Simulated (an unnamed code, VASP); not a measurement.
# Rb2Pb4O7 (P-1) in two plane-wave programs, part 2 of 3

Wanted: the spread between two codes on one cell, functional and k mesh. Of the first pair: The structure shown is the start of the unnamed-code relaxation below; VASP solves that cell, so the two are compared at the walk's first step.

VASP 6.6.1 and the unnamed code.

So far: The structure; the unnamed code: relaxation, r2SCAN.

## (3) VASP: single point, r2SCAN, start cell, pair 1

Level of this step: r2SCAN; plane waves and PAW (Rb_sv, Pb_d, O) (VASP).

The same cell, functional, mesh and smearing now go to VASP, with its own data sets.

Lines of VASP's logs that name or quote its potential files are left out.

The input, INCAR:

```
SYSTEM = Rb2Pb4O7
PREC = Accurate
ENCUT = 580
EDIFF = 1E-06
NELM = 120
ISMEAR = -1
SIGMA = 0.01
LREAL = .FALSE.
ALGO = Normal
METAGGA = R2SCAN
LASPH = .TRUE.
NBANDS = 136
LORBIT = 11
LWAVE = .FALSE.
LCHARG = .FALSE.
ISIF = 2
GGA_COMPAT = .FALSE.
EFERMI = MIDGAP
LMIXTAU = .TRUE.
KPAR = 4
```

The input, POSCAR:

```
Rb2Pb4O7
1.0
    6.6944390000      0.0000000000      0.0000000000
   -0.0030260000      7.3851840000      0.0000000000
   -1.6725310000     -2.1452020000     10.1122950000
Rb Pb O
4 8 14
Direct
    0.9190792986      0.1698705657      0.6856251226
    0.0809207015      0.8301294342      0.3143748773
    0.4238666064      0.1708166379      0.6859381080
    0.5761333936      0.8291833621      0.3140618920
    0.9043121130      0.6502201610      0.6240806364
    0.0956878870      0.3497798390      0.3759193636
    0.4079821852      0.6496827671      0.6249079462
    0.5920178148      0.3503172330      0.3750920538
    0.7428730148      0.6078857823      0.9681591073
    0.2571269852      0.3921142177      0.0318408927
    0.2344687580      0.8394091506      0.9365188120
    0.7655312420      0.1605908494      0.0634811880
    0.6497439947      0.4373536058      0.5963423733
    0.3502560053      0.5626463942      0.4036576267
    0.1481647274      0.4373959564      0.5955917524
    0.8518352726      0.5626040436      0.4044082476
    0.6545198540      0.8382808446      0.6204710702
    0.3454801460      0.1617191554      0.3795289298
    0.1595695396      0.8406018649      0.6356219335
    0.8404304604      0.1593981351      0.3643780665
    0.9622038089      0.6557653188      0.8329423242
    0.0377961911      0.3442346812      0.1670576758
    0.4540726849      0.6534478254      0.8334261411
    0.5459273151      0.3465521746      0.1665738589
    0.7287759934      0.3103081674      0.9045942588
    0.2712240065      0.6896918326      0.0954057412
```

The input, KPOINTS:

```
Automatic mesh
0
Gamma
4 4 3
0 0 0
```

The projector-augmented-wave data sets are Rb_sv, Pb_d and O (PBE family, release 64).

The run is started by

```
$ mpirun -np 4 vasp_std
```

Numbers of over 12 decimals in the logs are rounded to 6 here.

What it wrote:

```text
[banner, memory and clock lines left out]
running    4 mpi-ranks, on    1 nodes
 distrk:  each k-point on    1 cores,    4 groups
 distr:  one band on    1 cores,    1 groups

 POSCAR found type information on POSCAR RbPbO
 POSCAR found :  3 types and      26 ions
|                                                                             |
|               ----> ADVICE to this user running VASP <----                  |
|                                                                             |
|     You have a (more or less) 'large supercell' and for larger cells it     |
|     might be more efficient to use real-space projection operators.         |
|     Therefore, try LREAL= Auto in the INCAR file.                           |
|     Mind: For very accurate calculation, you might also keep the            |
|     reciprocal projection scheme (i.e. LREAL=.FALSE.).                      |
|                                                                             |

|                                                                             |
|               ----> ADVICE to this user running VASP <----                  |
|                                                                             |
|     You enforced a specific xc type in the INCAR file but a different       |
|     [... a line on the potential file left out ...]
|     I HOPE YOU KNOW WHAT YOU ARE DOING!                                     |
|                                                                             |

 LDA part: xc-table for (None), standard interpolation
 POSCAR, INCAR and KPOINTS ok, starting setup
 FFT: planning ... GRIDC
 FFT: planning ... GRID_SOFT
 FFT: planning ... GRID
 WAVECAR not read
 entering main loop
       N       E                     dE             d eps       ncg     rms          rms(c)
DAV:   1     0.302512198751E+04    0.30251E+04   -0.11594E+05  7072   0.209E+03
DAV:   2     0.455401450976E+02   -0.29796E+04   -0.28718E+04  7448   0.581E+02
DAV:   3    -0.643868262021E+03   -0.68941E+03   -0.65995E+03  8328   0.294E+02
DAV:   4    -0.716949910753E+03   -0.73082E+02   -0.72019E+02  9976   0.938E+01
DAV:   5    -0.719189597633E+03   -0.22397E+01   -0.22257E+01 10216   0.170E+01    0.264E+01
DAV:   6    -0.656125316682E+03    0.63064E+02   -0.10202E+02 10376   0.605E+01    0.979E+00
DAV:   7    -0.631146146627E+03    0.24979E+02   -0.14632E+01  8848   0.127E+01    0.684E+00
DAV:   8    -0.649112351570E+03   -0.17966E+02   -0.66993E+00 10328   0.135E+01    0.315E+00
DAV:   9    -0.617451308475E+03    0.31661E+02   -0.47229E+00  9344   0.107E+01    0.238E+00
DAV:  10    -0.622068838709E+03   -0.46175E+01   -0.29047E+00  8096   0.558E+00    0.881E-01
DAV:  11    -0.621006269351E+03    0.10626E+01   -0.41500E-01  7832   0.267E+00    0.589E-01
DAV:  12    -0.622640654040E+03   -0.16344E+01   -0.46660E-01  8568   0.297E+00    0.364E-01
DAV:  13    -0.622482563809E+03    0.15809E+00   -0.30709E-01  7752   0.257E+00    0.310E-01
DAV:  14    -0.622618299139E+03   -0.13574E+00   -0.32621E-02  9312   0.783E-01    0.198E-01
[...]
DAV:  18    -0.622762520051E+03   -0.81444E-03   -0.81590E-04  7608   0.113E-01    0.347E-02
DAV:  19    -0.622762687811E+03   -0.16776E-03   -0.92638E-05 12576   0.438E-02    0.249E-02
DAV:  20    -0.622762973108E+03   -0.28530E-03   -0.94711E-05  7512   0.410E-02    0.122E-02
DAV:  21    -0.622763010186E+03   -0.37077E-04   -0.17209E-05  8208   0.238E-02    0.589E-03
DAV:  22    -0.622763024745E+03   -0.14560E-04   -0.88735E-06  6992   0.148E-02    0.414E-03
DAV:  23    -0.622763025779E+03   -0.10339E-05   -0.91610E-07  5064   0.456E-03    0.249E-03
DAV:  24    -0.622763030451E+03   -0.46713E-05   -0.19377E-06  4656   0.680E-03    0.859E-04
DAV:  25    -0.622763030885E+03   -0.43398E-06   -0.47894E-07  4160   0.437E-03
   1 F= -.62276303E+03 E0= -.62276303E+03  d E =0.000000E+00
```

Parts of OUTCAR (step 3):

```text
ion  position               nearest neighbor table
   1  0.919  0.170  0.686-  25 2.81  13 2.87  15 2.89  17 2.92  19 2.92  20 3.31   3 3.32   3 3.38
                            21 3.60   5 3.73   5 3.76  10 3.99   8 4.08   6 4.08   9 4.22  12 4.26
   2  0.081  0.830  0.314-  26 2.81  14 2.87  16 2.89  18 2.92  20 2.92  19 3.31   4 3.32   4 3.38
                            22 3.60   6 3.73   6 3.76   9 3.99   7 4.08   5 4.08  10 4.22  11 4.26
   3  0.424  0.171  0.686-  25 2.83  13 2.87  15 2.90  19 2.92  17 2.92  18 3.15   1 3.32   1 3.38
                            23 3.57   7 3.72   7 3.77  10 3.99   8 4.07   6 4.07   9 4.22  12 4.25
   4  0.576  0.829  0.314-  26 2.83  14 2.87  16 2.90  20 2.92  18 2.92  17 3.15   2 3.32   2 3.38
                            24 3.57   8 3.72   8 3.77   9 3.99   7 4.07   5 4.07  10 4.22  11 4.25
   5  0.904  0.650  0.624-  21 2.15  17 2.17  19 2.18  16 2.23  13 2.26  15 2.28   7 3.32   7 3.37
                             8 3.46   6 3.47  11 3.65   1 3.73   1 3.76   9 3.99   4 4.07   2 4.08
   6  0.096  0.350  0.376-  22 2.15  18 2.17  20 2.18  15 2.23  14 2.26  16 2.28   8 3.32   8 3.37
                             7 3.46   5 3.47  12 3.65   2 3.73   2 3.76  10 3.99   3 4.07   1 4.08
   7  0.408  0.650  0.625-  23 2.15  17 2.17  19 2.18  14 2.24  13 2.27  15 2.28   5 3.32   5 3.37
                             8 3.45   6 3.46  11 3.65   3 3.72   3 3.77   9 3.99   4 4.07   2 4.08
   8  0.592  0.350  0.375-  24 2.15  18 2.17  20 2.18  13 2.24  14 2.27  16 2.28   6 3.32   6 3.37
                             7 3.45   5 3.46  12 3.65   4 3.72   4 3.77  10 3.99   3 4.07   1 4.08
   9  0.743  0.608  0.968-  25 2.16  21 2.27  23 2.27  12 3.64  11 3.80  11 3.81  10 3.81  10 3.83
                             2 3.99   4 3.99   7 3.99   5 3.99  12 4.00   3 4.22   1 4.22
  10  0.257  0.392  0.032-  26 2.16  22 2.27  24 2.27  11 3.64  12 3.80  12 3.81   9 3.81   9 3.83
                             1 3.99   3 3.99   8 3.99   6 3.99  11 4.00   4 4.22   2 4.22
  11  0.234  0.839  0.937-  26 2.16  21 2.26  23 2.26  10 3.64   7 3.65   5 3.65   9 3.80   9 3.81
                            10 4.00   4 4.25   2 4.26   3 4.26   1 4.26
  12  0.766  0.161  0.063-  25 2.16  22 2.26  24 2.26   9 3.64   8 3.65   6 3.65  10 3.80  10 3.81
                             9 4.00   3 4.25   1 4.26   4 4.26   2 4.26
  13  0.650  0.437  0.596-   8 2.24   5 2.26   7 2.27   1 2.87   3 2.87
  14  0.350  0.563  0.404-   7 2.24   6 2.26   8 2.27   2 2.87   4 2.87
  15  0.148  0.437  0.596-   6 2.23   5 2.28   7 2.28   1 2.89   3 2.90
  16  0.852  0.563  0.404-   5 2.23   6 2.28   8 2.28   2 2.89   4 2.90
  17  0.655  0.838  0.620-   7 2.17   5 2.17   1 2.92   3 2.92   4 3.15
  18  0.345  0.162  0.380-   8 2.17   6 2.17   2 2.92   4 2.92   3 3.15
  19  0.160  0.841  0.636-   7 2.18   5 2.18   3 2.92   1 2.92   2 3.31
  20  0.840  0.159  0.364-   8 2.18   6 2.18   4 2.92   2 2.92   1 3.31
  21  0.962  0.656  0.833-   5 2.15  11 2.26   9 2.27   1 3.60
  22  0.038  0.344  0.167-   6 2.15  12 2.26  10 2.27   2 3.60
  23  0.454  0.653  0.833-   7 2.15  11 2.26   9 2.27   3 3.57
  24  0.546  0.347  0.167-   8 2.15  12 2.26  10 2.27   4 3.57
  25  0.729  0.310  0.905-   9 2.16  12 2.16   1 2.81   3 2.83
  26  0.271  0.690  0.095-  10 2.16  11 2.16   2 2.81   4 2.83

  LATTYP: Found a triclinic cell.
 ALAT       =    11.5118813748
 B/A-ratio  =     0.6415271648
 C/A-ratio  =     0.5815243210
 COS(alpha) =     0.0004097392
 COS(beta)  =     0.1455502316
 COS(gamma) =     0.4552399326

 Subroutine GETGRP returns: Found  2 space group operations
 (whereof  2 operations were pure point group operations)

The static configuration has the point symmetry S_2 .

 Found     26 irreducible k-points:

   k-points           NKPTS =     26   k-points in BZ     NKDIM =     26   number of bands    NBANDS=    136

   dimension x,y,z NGX =    54 NGY =   60 NGZ =   84
   dimension x,y,z NGXF=   108 NGYF=  120 NGZF=  168

   ENCUT  =  580.0 eV  42.63 Ry    6.53 a.u.  13.15 14.50 20.56*2*pi/ulx,y,z

   NELECT =     232.0000    total number of electrons

 k-points in reciprocal lattice and weights: Automatic mesh
   0.00000000  0.00000000  0.00000000       0.021
   0.25000000  0.00000000  0.00000000       0.042
   0.50000000  0.00000000  0.00000000       0.021
   0.00000000  0.25000000 -0.00000000       0.042
   0.25000000  0.25000000  0.00000000       0.042
   0.50000000  0.25000000 -0.00000000       0.042
  -0.25000000  0.25000000 -0.00000000       0.042
   0.00000000  0.50000000 -0.00000000       0.021
   0.25000000  0.50000000 -0.00000000       0.042
[...]
0.50000000 -0.25000000  0.33333333       0.042
  -0.25000000 -0.25000000  0.33333333       0.042

 average (electrostatic) potential at core
       1 -39.3170       2 -39.3170       3 -39.2531       4 -39.2531       5 -99.2634
       6 -99.2634       7 -99.2935       8 -99.2935       9 -98.9861      10 -98.9861
      11 -99.0251      12 -99.0251      13 -75.0494      14 -75.0494      15 -74.9844
      16 -74.9844      17 -74.6754      18 -74.6754      19 -74.7716      20 -74.7716
      21 -74.9020      22 -74.9020      23 -74.9103      24 -74.9103      25 -74.0920
      26 -74.0920

 E-fermi :   3.3519

 k-point     1 :       0.0000    0.0000    0.0000
  band No.  band energies     occupation
    ...
    112       1.7370      2.00000
    113       1.7469      2.00000
    114       1.7898      2.00000
    115       2.3050      2.00000
    116       2.6748      2.00000
    117       4.1417      0.00000
    118       5.1145      0.00000
    119       5.4764      0.00000
    120       5.6927      0.00000
    121       6.1527      0.00000
    ...

 k-point     2 :       0.2500    0.0000    0.0000
  band No.  band energies     occupation
    ...
    112       1.7022      2.00000
    113       1.8412      2.00000
    114       1.9374      2.00000
    115       2.4277      2.00000
    116       2.6286      2.00000
    117       4.4598      0.00000
    118       5.3252      0.00000
    119       5.3826      0.00000
    120       5.7068      0.00000
    121       6.1959      0.00000
    ...

 k-point     3 :       0.5000    0.0000    0.0000
  band No.  band energies     occupation
    ...
    112       1.7112      2.00000
    113       1.9969      2.00000
    114       2.0075      2.00000
    115       2.5370      2.00000
    116       2.5551      2.00000
    117       5.0412      0.00000
    118       5.0629      0.00000
    119       5.5864      0.00000
    120       5.7043      0.00000
    121       6.6150      0.00000
    ...

  Total        0.1196440      0.0880423     -0.0395842     -0.0017961      0.0468871      0.0034090
  in kB        0.3834214      0.2821477     -0.1268550     -0.0057560      0.1502583      0.0109249
  external PRESSURE =       0.1795714 kB  Pullay stress =       0.0000000 kB

  energy-cutoff  :      580.00
  volume of cell :      499.95
      direct lattice vectors                 reciprocal lattice vectors
     6.694439000  0.000000000  0.000000000     0.149377715  0.000061206  0.024719429
    -0.003026000  7.385184000  0.000000000     0.000000000  0.135406240  0.028724809
    -1.672531000 -2.145202000 10.112295000     0.000000000  0.000000000  0.098889520

 POSITION                                       TOTAL-FORCE (eV/Angst)
 -----------------------------------------------------------------------------------
      5.00548     -0.21628      6.93324        -0.002808     -0.004488     -0.005761
      0.01341      5.45626      3.17905         0.002808      0.004488      0.005761
      1.68978     -0.20996      6.93641         0.000863     -0.007093     -0.006077
      3.32910      5.44995      3.17589        -0.000863      0.007093      0.006077
      5.00810      3.46322      6.31089         0.011488     -0.004117     -0.010146
      0.01078      1.77677      3.80141        -0.011488      0.004117      0.010146
      1.68407      3.45747      6.31925        -0.010418     -0.006738     -0.008942
      3.33481      1.78251      3.79304         0.010418      0.006738      0.008942
      3.35200      2.41245      9.79031        -0.002073      0.011472      0.017686
      1.66688      2.82753      0.32198         0.002073     -0.011472     -0.017686
      0.00074      4.19017      9.47035        -0.003057      0.011988      0.007079
      5.01814      1.04981      0.64194         0.003057     -0.011988     -0.007079
      3.35095      1.95066      6.03039        -0.000543     -0.005580     -0.007178
      1.66793      3.28932      4.08191         0.000543      0.005580      0.007178
     -0.00559      1.95259      6.02280         0.001482     -0.003668     -0.008043
      5.02447      3.28740      4.08950        -0.001482      0.003668      0.008043
      3.34135      4.85982      6.27439         0.000095     -0.001001     -0.002895
      1.67753      0.38016      3.83791        -0.000095      0.001001      0.002895
      0.00259      4.84446      6.42760        -0.001513     -0.008264     -0.015875
      5.01629      0.39552      3.68470         0.001513      0.008264      0.015875
      5.04631      3.05612      8.42296        -0.004465     -0.005794      0.005403
     -0.02743      2.18386      1.68934         0.004465      0.005794     -0.005403
      1.64385      3.03797      8.42785         0.002982     -0.006416      0.001323
      3.37503      2.20202      1.68444        -0.002982      0.006416     -0.001323
      3.36485      0.35115      9.14752        -0.004975      0.006629     -0.016847
      1.65404      4.88884      0.96477         0.004975     -0.006629      0.016847
 -----------------------------------------------------------------------------------
    total drift:                                0.000001     -0.000000      0.000001

  FREE ENERGIE OF THE ION-ELECTRON SYSTEM (eV)
  ---------------------------------------------------
  free  energy   TOTEN  =      -622.7630308845 eV

  energy  without entropy=     -622.7630308845  energy(sigma->0) =     -622.76303088

 total charge
# of ion       s       p       d       tot
------------------------------------------
    1        1.943   5.409   0.030   7.383
    2        1.943   5.409   0.030   7.383
    3        1.943   5.410   0.031   7.384
    4        1.943   5.410   0.031   7.384
    5        1.032   0.786  10.021  11.839
    6        1.032   0.786  10.021  11.839
    7        1.033   0.783  10.019  11.836
    8        1.033   0.783  10.019  11.836
    9        1.368   0.640   9.869  11.877
   10        1.368   0.640   9.869  11.877
   11        1.354   0.665   9.870  11.890
   12        1.354   0.665   9.870  11.890
   13        1.581   3.401   0.000   4.982
   14        1.581   3.401   0.000   4.982
   15        1.581   3.398   0.000   4.978
   16        1.581   3.398   0.000   4.978
   17        1.575   3.379   0.000   4.954
   18        1.575   3.379   0.000   4.954
   19        1.576   3.379   0.000   4.955
   20        1.576   3.379   0.000   4.955
   21        1.576   3.407   0.000   4.983
   22        1.576   3.407   0.000   4.983
   23        1.576   3.406   0.000   4.982
   24        1.576   3.406   0.000   4.982
   25        1.572   3.412   0.000   4.984
   26        1.572   3.412   0.000   4.984
--------------------------------------------------
tot         39.422  74.949  79.681 194.052

[... 3 further parts left out ...]
```

The run ends at a pressure of 0.02 GPa, with forces up to 0.021 eV/Å.

## (4) Side by side

Known differences besides the potentials themselves: VASP keeps PBE cores, the unnamed code makes them for the functional; the cutoff is 500 eV in the unnamed code and 580 eV in VASP. Total energies have different zeros and are not compared.

The largest component of a force difference here is 113 meV/Å.

## (5) the unnamed code: relaxation, r2SCAN

This run makes the geometry at which the two programs are then compared. The cell compared in this pair holds 498.83 Å³, against 499.95 Å³ for the pair before.

The structure compared here is the end of the unnamed-code relaxation.

This is the run of step 2 again, met here at its other cell.

[end of part 2 of 3]

[Lines on the potential files, build, host, timing and source positions are cut from VASP's logs without a mark.]

[Logs are printed without paths, hosts, clocks, repeated set-up lines and the standing remarks that a program may print on its own settings, such as how far it seeks lower states.]

[Hosts, paths, dates, database ids (printed as entryN), source tags and the programs' standing remarks are cut or masked in the printed files.]

[VASP runs that did not converge can be left out without a line of their own.]
